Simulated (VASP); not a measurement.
# TlPd3 (I4/mmm) in VASP: a series of runs

TlPd3 is run at these levels: PBEsol; tasks: single point.

Everything below comes from runs of VASP 6.6.1. Logs are shortened: lines on timing, memory, paths and dates and some standing lists are left out, and cuts for length are marked.

### Step 1. The cell of the first run

The structure is tetragonal, space group I4/mmm (No. 139). The conventional cell has a = 4.063 Å, b = 4.063 Å, c = 7.497 Å, α = 90.00°, β = 90.00°, γ = 90.00°. Tl (site symmetry 4/mmm) has 12 Pd at 2.76 to 2.87 Å within 3.6 Å. Within 3.6 Å of Pd (site symmetry -4m2) lie 4 Tl at 2.76 Å and 8 Pd at 2.76 to 2.87 Å. Within 3.6 Å of Pd (site symmetry 4/mmm) lie 8 Pd at 2.76 Å and 4 Tl at 2.87 Å.

### Step 2. Single point, PBEsol (equal xx and yy strain of -2 %)

The input, INCAR:

```
  PREC = Accurate
  ENCUT = 520
  EDIFF = 1E-6
  ISMEAR = -1
  SIGMA = 0.08
  LREAL = F
  LASPH = T
  NELM = 100
  ALGO = Normal
  ISIF = 2
  LWAVE = F
  LCHARG = F
  GGA = PS
  NBANDS = 30
```

The input, KPOINTS:

```
Automatic mesh
0
Gamma
  12 12 12
```

The input, POSCAR:

```
TlPd3
1.0
   -2.0315400000      2.0315400000      3.7485000000
    2.0315400000     -2.0315400000      3.7485000000
    2.0315400000      2.0315400000     -3.7485000000
Tl Pd
1 3
Direct
    0.0000000000      0.0000000000      0.0000000000
    0.7500000000      0.2500000000      0.5000000000
    0.2500000000      0.7500000000      0.5000000000
    0.5000000000      0.5000000000      0.0000000000
```

Potentials or basis: VASP PAW PBE potentials, release 64 (Tl_d, Pd).

Command:

```console
cat potpaw_PBE.64/Tl_d/POTCAR potpaw_PBE.64/Pd/POTCAR > POTCAR
mpirun -np 1 vasp_std > vasp.out
```

OUTCAR:

```text
PREC = Accurate
   ENCUT = 520
   EDIFF = 1E-6
   ISMEAR = -1
   LREAL = F
   LASPH = T
   NELM = 100
   ISIF = 2
   GGA = PS

 ion  position               nearest neighbor table
   1  0.000  0.000  0.000-   2 2.76   3 2.76   2 2.76   3 2.76   2 2.76   3 2.76   2 2.76   3 2.76
                             4 2.87   4 2.87   4 2.87   4 2.87   4 3.75   4 3.75
   2  0.750  0.250  0.500-   1 2.76   4 2.76   1 2.76   4 2.76   4 2.76   1 2.76   4 2.76   1 2.76
                             3 2.87   3 2.87   3 2.87   3 2.87
   3  0.250  0.750  0.500-   1 2.76   4 2.76   1 2.76   4 2.76   1 2.76   4 2.76   1 2.76   4 2.76
                             2 2.87   2 2.87   2 2.87   2 2.87
   4  0.500  0.500  0.000-   2 2.76   3 2.76   2 2.76   3 2.76   3 2.76   2 2.76   3 2.76   2 2.76
                             1 2.87   1 2.87   1 2.87   1 2.87   1 3.75   1 3.75

  LATTYP: Found a body centered tetragonal cell.
 ALAT       =     4.0630800000
 C/A-ratio  =     1.8451519537

  Lattice vectors:

 A1 = (  -2.0315400000,   2.0315400000,   3.7485000000)
 A2 = (   2.0315400000,  -2.0315400000,   3.7485000000)
 A3 = (   2.0315400000,   2.0315400000,  -3.7485000000)

Analysis of symmetry for initial positions (statically):
=====================================================================
 Subroutine PRICEL returns:
 Original cell was already a primitive cell.

 Routine SETGRP: Setting up the symmetry group for a
 body centered tetragonal supercell.

 Subroutine GETGRP returns: Found 16 space group operations
 (whereof 16 operations were pure point group operations)
 out of a pool of 16 trial point group operations.

The static configuration has the point symmetry D_4h.

Analysis of symmetry for dynamics (positions and initial velocities):
=====================================================================
 Subroutine PRICEL returns:
 Original cell was already a primitive cell.

 Routine SETGRP: Setting up the symmetry group for a
 body centered tetragonal supercell.

 Subroutine GETGRP returns: Found 16 space group operations
 (whereof 16 operations were pure point group operations)
 out of a pool of 16 trial point group operations.

The dynamic configuration has the point symmetry D_4h.

 Subroutine INISYM returns: Found 16 space group operations
 (whereof 16 operations are pure point group operations),
 and found     1 'primitive' translations

----------------------------------------------------------------------------------------

                                     Primitive cell

  volume of cell :      61.8826

  direct lattice vectors                    reciprocal lattice vectors
    -2.031540000  2.031540000  3.748500000     0.000000000  0.246118708  0.133386688
     2.031540000 -2.031540000  3.748500000     0.246118708  0.000000000  0.133386688
     2.031540000  2.031540000 -3.748500000     0.246118708  0.246118708  0.000000000

  length of vectors
     4.722876432  4.722876432  4.722876432     0.279940042  0.279940042  0.348064415

  position of ions in fractional coordinates (direct lattice)
     0.000000000  0.000000000  0.000000000
     0.750000000  0.250000000  0.500000000
     0.250000000  0.750000000  0.500000000
     0.500000000  0.500000000  0.000000000

  ion indices of the primitive-cell ions
   primitive index   ion index
                 1           1
                 2           2
                 3           3
                 4           4

----------------------------------------------------------------------------------------

 KPOINTS: Automatic mesh

Automatic generation of k-mesh.
 Grid dimensions read from file:
 generate k-points for:   12   12   12

 Generating k-lattice:

  Cartesian coordinates                     Fractional coordinates (reciprocal lattice)
     0.000000000  0.020509892  0.011115557     0.083333333  0.000000000  0.000000000
     0.020509892  0.000000000  0.011115557     0.000000000  0.083333333  0.000000000
     0.020509892  0.020509892  0.000000000     0.000000000  0.000000000  0.083333333

  Length of vectors
     0.023328337  0.023328337  0.029005368

  Shift w.r.t. Gamma in fractional coordinates (k-lattice)
     0.000000000  0.000000000  0.000000000

 Subroutine IBZKPT returns following result:
 ===========================================

 Found    163 irreducible k-points:

 Following reciprocal coordinates:
            Coordinates               Weight
  0.000000  0.000000  0.000000      1.000000
  0.083333  0.000000  0.000000      8.000000
  0.166667  0.000000  0.000000      8.000000
  0.250000  0.000000 -0.000000      8.000000
  0.333333  0.000000 -0.000000      8.000000
  0.416667  0.000000  0.000000      8.000000
[... 16 lines left out ...]
  0.500000  0.166667  0.000000     16.000000
 -0.416667  0.166667  0.000000     16.000000
 [... further k-points ...]
   k-points           NKPTS =    163   k-points in BZ     NKDIM =    163   number of bands    NBANDS=     30
   number of dos      NEDOS =    301   number of ions     NIONS =      4
   total plane-waves  NPLWV =  46656
   dimension x,y,z NGX =    36 NGY =   36 NGZ =   36
   dimension x,y,z NGXF=    72 NGYF=   72 NGZF=   72
   ions per type =               1   3
   NGX,Y,Z   is equivalent  to a cutoff of  12.67, 12.67, 12.67 a.u.
   NGXF,Y,Z  is equivalent  to a cutoff of  25.34, 25.34, 25.34 a.u.
 SYSTEM =  unknown system
   PREC   = accura    normal or accurate (medium, high low for compatibility)
   ISTART =      0    job   : 0-new  1-cont  2-samecut
   ICHARG =      2    charge: 1-file 2-atom 10-const
   ISPIN  =      1    spin polarized calculation?
   LNONCOLLINEAR =      F non collinear calculations
   LSORBIT =      F    spin-orbit coupling
   LASPH  =      T    aspherical Exc in radial PAW
   ENCUT  =  520.0 eV  38.22 Ry    6.18 a.u.   8.78  8.78  8.78*2*pi/ulx,y,z
   NELM   =    100;   NELMIN=  2; NELMDL= -5     # of ELM steps
   EDIFF  = 0.1E-05   stopping-criterion for ELM
   LREAL  =      F    real-space projection
   EDIFFG = 0.1E-04   stopping-criterion for IOM
   NSW    =      0    number of steps for IOM
   IBRION =     -1    ionic relax: 0-MD 1-quasi-New 2-CG
   NFREE  =      0    steps in history (QN), initial steepest desc. (CG)
   ISIF   =      2    stress and relaxation
   ISYM   =      2    0-nonsym 1-usesym 2-fastsym
   POTIM  = 0.5000    time-step for ionic-motion
   TEBEG  =    0.0;   TEEND  =   0.0 temperature during run
   PSTRESS=    0.0 pullay stress
   NELECT =      43.0000    total number of electrons
   NUPDOWN=      -1.0000    fix difference up-down
   EMIN   =  10.00;   EMAX   =-10.00  energy-range for DOS
   EFERMI =   0.00;   METHOD = LEGACY
   ISMEAR =    -1;   SIGMA  =   0.08  broadening in eV -4-tet -1-fermi 0-gaus
   EFERMI_NEDOS =   21; number of points for ismear=-14 and -15
   IALGO  =     38    algorithm
   IMIX   =      4    mixing-type and parameters
     AMIX     =   0.40;   BMIX     =  1.00
     AMIX_MAG =   1.60;   BMIX_MAG =  1.00
  volume/ion in A,a.u.               =      15.47       104.40
  Fermi-wavevector in a.u.,A,eV,Ry     =   1.450023  2.740146 28.607157  2.102567
  Thomas-Fermi vector in A             =   2.567683
   LORBIT       =      0    0 simple, 1 ext, 2 COOP (PROOUT), +10 PAW based schemes
   GGA     = PS    functional components
   LHFCALC =     F    Hartree Fock is set to
   AEXX    =    0.0000 exact exchange contribution
   IVDW    =     0    specifies the selected vdW correction
   LEPSILON=     F    determine dielectric tensor
   LRPA    =     F    only Hartree local field effects (RPA)
 non-spin polarized calculation
  energy-cutoff  :      520.00
  volume of cell :       61.88
 maximum number of plane-waves:      1682
   NGX = 17   NGY = 17   NGZ = 17

 number of electron      43.0000000 magnetization

 Free energy of the ion-electron system (eV)
  ---------------------------------------------------
  ext. energy  EPLUGINS =         0.00000000
  ---------------------------------------------------
  free energy    TOTEN  =       -21.37625938 eV

  energy without entropy =      -21.34098852  energy(sigma->0) =      -21.35862395

 E-fermi :  10.4615     XC(G=0): -13.2552

 val. band max:       10.4362684880   @ k =   0.2500   0.1667   0.1667
 cond. band min:      10.4654828710   @ k =   0.5000   0.4167  -0.0000
 fundamental gap:      0.0292143829
 Fermi energy:        10.4614955247

 k-point     1 :       0.0000    0.0000    0.0000
  band No.  band energies     occupation
      1      -1.0748      2.00000
      2      -1.0519      2.00000
      3      -1.0316      2.00000
      4      -0.9987      2.00000
      5      -0.9987      2.00000
      6       0.5846      2.00000
[... 22 lines left out ...]
     29      19.1812      0.00000
     30      19.7409      0.00000

 k-point     2 :       0.0833    0.0000    0.0000
  band No.  band energies     occupation
      1      -1.0691      2.00000
      2      -1.0400      2.00000
      3      -1.0245      2.00000
      4      -1.0022      2.00000
      5      -1.0003      2.00000
      6       0.6729      2.00000
[... 22 lines left out ...]
     29      19.5362      0.00000
     30      20.2916      0.00000

 k-point     3 :       0.1667    0.0000    0.0000
  band No.  band energies     occupation
      1      -1.0616      2.00000
      2      -1.0126      2.00000
      3      -1.0073      2.00000
      4      -1.0022      2.00000
      5      -0.9986      2.00000
      6       0.9332      2.00000
[... 22 lines left out ...]
     29      19.7504      0.00000
     30      20.3533      0.00000

 k-point     4 :       0.2500    0.0000   -0.0000
  band No.  band energies     occupation
      1      -1.0615      2.00000
      2      -1.0149      2.00000
      3      -1.0110      2.00000
      4      -0.9776      2.00000
      5      -0.9444      2.00000
      6       1.3460      2.00000
[... 22 lines left out ...]
     29      19.8313      0.00000
     30      20.4428      0.00000

 k-point     5 :       0.3333    0.0000   -0.0000
  band No.  band energies     occupation
      1      -1.0697      2.00000
      2      -1.0166      2.00000
      3      -1.0091      2.00000
      4      -0.9508      2.00000
      5      -0.8891      2.00000
      6       1.8630      2.00000
[... 22 lines left out ...]
     29      20.5277      0.00000
     30      21.3400      0.00000
[... 526 lines left out ...]
     29      22.5162      0.00000
     30      22.6901      0.00000

 k-point    22 :       0.4167    0.1667    0.0000
  band No.  band energies     occupation
      1      -1.0724      2.00000
      2      -1.0385      2.00000
      3      -0.9805      2.00000
      4      -0.9592      2.00000
      5      -0.8483      2.00000
      6       2.5826      2.00000
[... 22 lines left out ...]
     29      21.2512      0.00000
     30      22.3446      0.00000

 k-point    23 :       0.5000    0.1667    0.0000
  band No.  band energies     occupation
      1      -1.0761      2.00000
      2      -1.0278      2.00000
      3      -0.9707      2.00000
      4      -0.9636      2.00000
      5      -0.8349      2.00000
      6       2.6222      2.00000
[... 22 lines left out ...]
     29      22.0964      0.00000
     30      22.2232      0.00000

 k-point    24 :      -0.4167    0.1667    0.0000
  band No.  band energies     occupation
      1      -1.0750      2.00000
      2      -1.0135      2.00000
      3      -0.9775      2.00000
      4      -0.9625      2.00000
      5      -0.8474      2.00000
      6       2.3285      2.00000
[... 22 lines left out ...]
     29      21.9379      0.00000
     30      22.2642      0.00000

 [... further k-points ...]

------------------------ aborting loop because EDIFF is reached ----------------------------------------

  FORCE on cell =-STRESS in cart. coord.  units (eV):
  Direction    XX          YY          ZZ          XY          YZ          ZX
  --------------------------------------------------------------------------------------
  -------------------------------------------------------------------------------------
  Total        2.8942458      2.8942458      2.7441300      0.0000000     -0.0000000      0.0000000
  in kB       74.9337970     74.9337970     71.0472054      0.0000000     -0.0000000      0.0000000
  external PRESSURE =      73.6382665 kB  Pullay stress =       0.0000000 kB

 VOLUME and BASIS-vectors are now :
 -----------------------------------------------------------------------------
  energy-cutoff  :      520.00
  volume of cell :       61.88
      direct lattice vectors                 reciprocal lattice vectors
    -2.031540000  2.031540000  3.748500000     0.000000000  0.246118708  0.133386688
     2.031540000 -2.031540000  3.748500000     0.246118708  0.000000000  0.133386688
     2.031540000  2.031540000 -3.748500000     0.246118708  0.246118708  0.000000000

 POSITION                                       TOTAL-FORCE (eV/Angst)
 -----------------------------------------------------------------------------------
      0.00000      0.00000      0.00000         0.000000     -0.000000      0.000000
     -0.00000      2.03154      1.87425         0.000000     -0.000000     -0.000000
      2.03154     -0.00000      1.87425        -0.000000      0.000000     -0.000000
      0.00000      0.00000      3.74850         0.000000     -0.000000      0.000000
 -----------------------------------------------------------------------------------
    total drift:                               -0.000000      0.000000      0.000000

  FREE ENERGIE OF THE ION-ELECTRON SYSTEM (eV)
  ---------------------------------------------------
  free  energy   TOTEN  =       -21.3762593837 eV

  energy  without entropy=      -21.3409885155  energy(sigma->0) =      -21.35862395
```

Wall time 2.7 min (1 thread of AMD EPYC 9R45 (Zen 5), shared host); peak memory 0.37 GiB.

What came out:

| Quantity | Value |
| --- | --- |
| Free energy | -21.3763 eV |
| Pressure | 7.4 GPa |
| Band gap on the k mesh | zero (an odd number of electrons rules out a gap without spin polarisation) |

Stress tensor (GPa, compression positive):
```
7.49 0.00 0.00
0.00 7.49 0.00
0.00 0.00 7.10
```

Levels at points of the mesh, in eV from the Fermi level:
```csv
k point,band 19,band 20,band 21,band 22,band 23,band 24
"(0.00, 0.00, 0.00)",-0.80,-0.80,-0.22,2.20,3.93,5.91
"(0.50, 0.00, 0.00)",-1.59,-1.54,-0.55,-0.19,2.86,3.90
"(0.50, 0.50, 0.00)",-0.94,-0.64,-0.60,-0.57,-0.54,1.01
"(0.50, 0.50, 0.50)",-0.50,-0.32,-0.32,-0.23,0.66,0.66
```

Caveat: the cell differs from its parent crystal (equal xx and yy strain of -2 %); the cell stands under pressure; the PAW data sets were made with another functional, which shifts forces and pressure a little; spin-orbit coupling is left out, which moves the levels of the heavy elements.

### Step 3. Single point, PBEsol (equal xx and yy strain of -1 %)

The input, INCAR:

```
PREC     = Accurate       # precision mode
ENCUT    = 520            # plane-wave cutoff, eV
EDIFF    = 1E-6           # SCF threshold, eV
ISMEAR   = -1             # smearing method
SIGMA    = 0.08           # smearing width, eV
LREAL    = False          # projectors in reciprocal space
LASPH    = True           # aspherical terms in the spheres
NELM     = 100            # most SCF steps
ALGO     = Normal         # electronic algorithm
ISIF     = 2              # what is computed and relaxed
LWAVE    = False          # write WAVECAR
LCHARG   = False          # write CHGCAR
GGA      = PS             # functional
NBANDS   = 30             # bands
```

The input, KPOINTS:

```
regular mesh
0
Gamma
  12 12 12
```

The input, POSCAR:

```
TlPd3
1.0
   -2.0522700000      2.0522700000      3.7485000000
    2.0522700000     -2.0522700000      3.7485000000
    2.0522700000      2.0522700000     -3.7485000000
Tl Pd
1 3
Direct
    0.0000000000      0.0000000000      0.0000000000
    0.7500000000      0.2500000000      0.5000000000
    0.2500000000      0.7500000000      0.5000000000
    0.5000000000      0.5000000000      0.0000000000
```

Potentials or basis: VASP PAW PBE potentials, release 64 (Tl_d, Pd).

Command:

```console
cat potpaw_PBE.64/Tl_d/POTCAR potpaw_PBE.64/Pd/POTCAR > POTCAR
mpirun -np 1 vasp_std > vasp.out
```

Run time: 2.6 min. Hardware: 1 thread of AMD EPYC 9R45 (Zen 5), shared host; peak memory 0.37 GiB.

It converged, with:

```
Free energy            : -21.4202 eV
Pressure               : 3.4 GPa
Band gap on the k mesh : zero (an odd number of electrons rules out a gap without spin polarisation)
```

Levels at points of the mesh, in eV from the Fermi level:
```
           k point  band 19  band 20  band 21  band 22  band 23  band 24
(0.00, 0.00, 0.00)    -0.79    -0.79    -0.26     2.34     3.74     5.84
(0.50, 0.00, 0.00)    -1.53    -1.47    -0.54    -0.20     2.85     3.88
(0.50, 0.50, 0.00)    -0.90    -0.66    -0.58    -0.58    -0.49     0.94
(0.50, 0.50, 0.50)    -0.51    -0.31    -0.31    -0.27     0.64     0.64
```

Caveat: the cell differs from its parent crystal (equal xx and yy strain of -1 %); the cell stands under pressure; the PAW data sets were made with another functional, which shifts forces and pressure a little; spin-orbit coupling is left out, which moves the levels of the heavy elements.

### Step 4. Single point, PBEsol (equal xx and yy strain of +1 %)

The input, INCAR:

```
PREC = Accurate ; ENCUT = 520
EDIFF = 1E-6 ; ISMEAR = -1
SIGMA = 0.08 ; LREAL = F
LASPH = T ; NELM = 60
ALGO = Normal ; ISIF = 2
LWAVE = F ; LCHARG = F
GGA = PS ; NBANDS = 30
```

KPOINTS is that of step 3.

The input, POSCAR:

```
TlPd3
1.0
   -2.0937300000      2.0937300000      3.7485000000
    2.0937300000     -2.0937300000      3.7485000000
    2.0937300000      2.0937300000     -3.7485000000
Tl Pd
1 3
Direct
    0.0000000000      0.0000000000      0.0000000000
    0.7500000000      0.2500000000      0.5000000000
    0.2500000000      0.7500000000      0.5000000000
    0.5000000000      0.5000000000      0.0000000000
```

Command:

```console
cat potpaw_PBE.64/Tl_d/POTCAR potpaw_PBE.64/Pd/POTCAR > POTCAR
mpirun -np 1 vasp_std > vasp.out
```

Wall time 2.7 min (1 thread of AMD EPYC 9R45 (Zen 5), shared host); peak memory 0.38 GiB.

The run converged. Its results:

- Free energy: -21.4203 eV
- Pressure: -3.2 GPa
- Band gap on the k mesh: zero (an odd number of electrons rules out a gap without spin polarisation)

Stress tensor (GPa, compression positive):
```
-3.36  0.00  0.00
 0.00 -3.36  0.00
 0.00  0.00 -2.75
```

Levels at points of the mesh, in eV from the Fermi level:
```csv
k point,band 19,band 20,band 21,band 22,band 23,band 24
"(0.00, 0.00, 0.00)",-0.78,-0.78,-0.34,2.61,3.38,5.71
"(0.50, 0.00, 0.00)",-1.41,-1.34,-0.53,-0.20,2.82,3.84
"(0.50, 0.50, 0.00)",-0.83,-0.70,-0.61,-0.55,-0.40,0.80
"(0.50, 0.50, 0.50)",-0.52,-0.35,-0.30,-0.30,0.60,0.60
```

Caveat: the cell differs from its parent crystal (equal xx and yy strain of +1 %); the cell stands under tension; the PAW data sets were made with another functional, which shifts forces and pressure a little; spin-orbit coupling is left out, which moves the levels of the heavy elements.

### Step 5. Overview

```csv
cell,gap on the mesh (eV),pressure (GPa)
"a = 4.723 Å, angles 129.0, 129.0, 74.9°, 4 atoms",none,7.4
"a = 4.741 Å, angles 128.7, 128.7, 75.5°, 4 atoms",none,3.4
"a = 4.777 Å, angles 128.0, 128.0, 76.6°, 4 atoms",none,-3.2
```

Alike in all rows: task single point; level PBEsol; potentials or basis VASP PAW PBE potentials, release 64 (Tl_d, Pd); no spin polarisation; k mesh 12 × 12 × 12; cutoff (eV) 520; smearing fermi-dirac 0.08 eV.

Caveats: the PAW data sets were made with another functional, which shifts forces and pressure a little; spin-orbit coupling is left out, which moves the levels of the heavy elements; the cell stands under pressure (at least some runs); the cell stands under tension (at least some runs).

Absolute energies hang on the potentials; compare differences alone.

The gap in the log of VASP goes by the Fermi energy; the results here count the filled bands.